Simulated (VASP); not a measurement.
# YSb: cell size and functional, part 3 of 3

Which functional gives which lattice for YSb? The starting structure is a measured crystal structure from the Crystallography Open Database.

VASP 6.6.1.

Results so far: PBEsol 28.66 Å³ an atom; LDA 27.91 Å³ an atom; PBE 29.87 Å³ an atom; PBEsol + D3(BJ) 27.53 Å³ an atom; r2SCAN 29.96 Å³ an atom; r2SCAN + rVV10 29.65 Å³ an atom; vdW-DF-cx 28.88 Å³ an atom.

**9. Relaxation with AM05**

Level of this step: AM05; plane waves and PAW (Sb, Y_sv) (VASP).

AM05 is built from the electron gas and the surface model, and does well on lattice constants.

INCAR

```
SYSTEM = YSb
PREC = Accurate
ENCUT = 450
EDIFF = 1E-06
NELM = 100
ISMEAR = 1
SIGMA = 0.1
LREAL = .FALSE.
ALGO = Normal
GGA = AM
NBANDS = 14
LORBIT = 11
LWAVE = .FALSE.
LCHARG = .FALSE.
KPAR = 2
IBRION = 2
NSW = 50
ISIF = 3
EDIFFG = -0.01
```

POSCAR

```
YSb
1.0
    0.0000000000      3.0822500000      3.0822500000
    3.0822500000      0.0000000000      3.0822500000
    3.0822500000      3.0822500000      0.0000000000
Sb Y
1 1
Direct
    0.0000000000      0.0000000000      0.0000000000
    0.5000000000      0.5000000000      0.5000000000
```

KPOINTS

```
Automatic mesh
0
Gamma
8 8 8
0 0 0
```

Potentials, in the order of the species: Sb and Y_sv (PBE family, release 64).

Launch:

```bash
mpirun -np 2 vasp_std
```

The program printed:

```text
[... set-up lines as in an earlier step ...]
 entering main loop
       N       E                     dE             d eps       ncg     rms          rms(c)
DAV:   1     0.475525993415E+02    0.47553E+02   -0.64080E+03   820   0.886E+02
DAV:   2    -0.999199728320E+01   -0.57545E+02   -0.54293E+02  1068   0.199E+02
DAV:   3    -0.139364231205E+02   -0.39444E+01   -0.39062E+01  1474   0.361E+01
DAV:   4    -0.139979994825E+02   -0.61576E-01   -0.61558E-01   938   0.472E+00
[...]
DAV:  11    -0.131987935742E+02   -0.14735E-04   -0.84545E-05   978   0.866E-02    0.769E-02
DAV:  12    -0.131987903161E+02    0.32581E-05   -0.62478E-06  1046   0.205E-02    0.156E-02
DAV:  13    -0.131987895182E+02    0.79792E-06   -0.15350E-06   864   0.684E-03
   1 F= -.13198790E+02 E0= -.13198739E+02  d E =-.131988E+02
[...]
N       E                     dE             d eps       ncg     rms          rms(c)
DAV:   1    -0.132932656509E+02   -0.94475E-01   -0.17956E+00  1150   0.915E+00    0.224E+00
[...]
DAV:   9    -0.132014988170E+02   -0.29234E-07   -0.20520E-06   830   0.144E-02
   2 F= -.13201499E+02 E0= -.13201455E+02  d E =-.270930E-02
 trial-energy change:   -0.002709  1 .order   -0.002609   -0.015371    0.010152
 step:   0.6078(harm=  0.6022)  dis= 0.00000  next Energy=   -13.203483 (dE=-0.469E-02)
[...]
N       E                     dE             d eps       ncg     rms          rms(c)
DAV:   1    -0.132169761705E+02   -0.15477E-01   -0.26621E-01  1166   0.358E+00    0.864E-01
DAV:   2    -0.132067863745E+02    0.10190E-01   -0.31212E-02  1110   0.132E+00    0.503E-01
DAV:   3    -0.132028989928E+02    0.38874E-02   -0.16028E-02  1370   0.718E-01    0.439E-01
DAV:   4    -0.132034466768E+02   -0.54768E-03   -0.88154E-04   932   0.250E-01    0.153E-01
DAV:   5    -0.132034790036E+02   -0.32327E-04   -0.11135E-03  1358   0.150E-01    0.328E-02
DAV:   6    -0.132035011052E+02   -0.22102E-04   -0.50209E-05  1048   0.479E-02    0.166E-02
DAV:   7    -0.132035023777E+02   -0.12725E-05   -0.65584E-06  1064   0.136E-02    0.129E-02
DAV:   8    -0.132035022418E+02    0.13588E-06   -0.18728E-06   912   0.133E-02
   3 F= -.13203502E+02 E0= -.13203468E+02  d E =-.471272E-02
[...]
reached required accuracy - stopping structural energy minimisation
```

Run time: 16 s. Hardware: 2 MPI ranks of Intel Xeon 6975P-C (Granite Rapids), shared host; peak memory 0.37 GiB.

Parts of OUTCAR (step 9):

```text
  Total       -0.0016473     -0.0016473     -0.0016473      0.0000000      0.0000000     -0.0000000
  in kB       -0.0459913     -0.0459913     -0.0459913      0.0000000      0.0000000     -0.0000000
  external PRESSURE =      -0.0459913 kB  Pullay stress =       0.0000000 kB

 POSITION                                       TOTAL-FORCE (eV/Angst)
 -----------------------------------------------------------------------------------
      0.00000      0.00000      0.00000         0.000000     -0.000000      0.000000
      3.06142      3.06142      3.06142        -0.000000      0.000000     -0.000000
 -----------------------------------------------------------------------------------
    total drift:                                0.000000     -0.000000      0.000000

  FREE ENERGIE OF THE ION-ELECTRON SYSTEM (eV)
  ---------------------------------------------------
  free  energy   TOTEN  =       -13.2035022418 eV

  energy  without entropy=      -13.2034005390  energy(sigma->0) =      -13.20346834

[... 2 parts as in an earlier step ...]

[... 2 further parts left out ...]
[key lines of the parts left out:]
E-fermi :   5.2793
```

With AM05 the relaxed cell holds 28.693 Å³ an atom, -2.01 % against the measured cell, with a = 6.123 Å. That is +0.11 % from PBEsol.

**10. Comparison**

```
          level  volume (Å³/atom)  against the measured cell (%)   a (Å)  pressure left (GPa)  core minutes
         PBEsol            28.661                          -2.12  6.1206                -0.01          0.48
            LDA            27.908                          -4.69  6.0665                -0.02         0.607
            PBE            29.868                            2.0  6.2053                  0.0           0.5
PBEsol + D3(BJ)            27.535                          -5.97  6.0394                -0.02         0.753
         r2SCAN            29.962                           2.32  6.2118                -0.02           2.2
 r2SCAN + rVV10            29.652                           1.26  6.1903                  0.0          4.53
      vdW-DF-cx            28.879                          -1.38  6.1361                -0.03          2.57
           AM05            28.693                          -2.01  6.1228                  0.0          0.54
```

Core minutes are wall time times ranks, summed over the relaxations behind a row (those for a bulk modulus apart), on shared hosts.

**11. Summary of results**

| Property | Result |
| --- | --- |
| volume, PBEsol | 28.66 Å³/atom |
| volume, LDA | 27.91 Å³/atom |
| volume, PBE | 29.87 Å³/atom |
| volume, PBEsol + D3(BJ) | 27.53 Å³/atom |
| volume, r2SCAN | 29.96 Å³/atom |
| volume, r2SCAN + rVV10 | 29.65 Å³/atom |
| volume, vdW-DF-cx | 28.88 Å³/atom |
| volume, AM05 | 28.69 Å³/atom |

In words: Across 8 levels the volume of YSb spans 8.8 %, from 27.53 Å³ an atom (PBEsol + D3(BJ)) to 29.96 Å³ (r2SCAN). Against the measured volume of the starting structure, r2SCAN + rVV10 comes nearest (+1.3 %) and PBEsol + D3(BJ) lies farthest (-6.0 %). The measured cell holds zero-point expansion and, unless it was taken cold, thermal expansion, which the runs lack, so small differences decide nothing. Adding D3(BJ) to PBEsol changes the volume by -3.9 %. Adding rVV10 to r2SCAN changes the volume by -1.0 %. LASPH is on in some of these runs and off in others, which adds a little to the differences. All runs keep the symmetry of the start, so they can't find a distortion of lower symmetry. Further runs on this material are not shown.

[Lines on the potential files, build, host, timing and source positions are cut from VASP's logs without a mark.]

[Logs are printed without paths, hosts, clocks, repeated set-up lines and the standing remarks that a program may print on its own settings, such as how far it seeks lower states.]

[Hosts, paths, dates, database ids (printed as entryN), source tags and the programs' standing remarks are cut or masked in the printed files.]
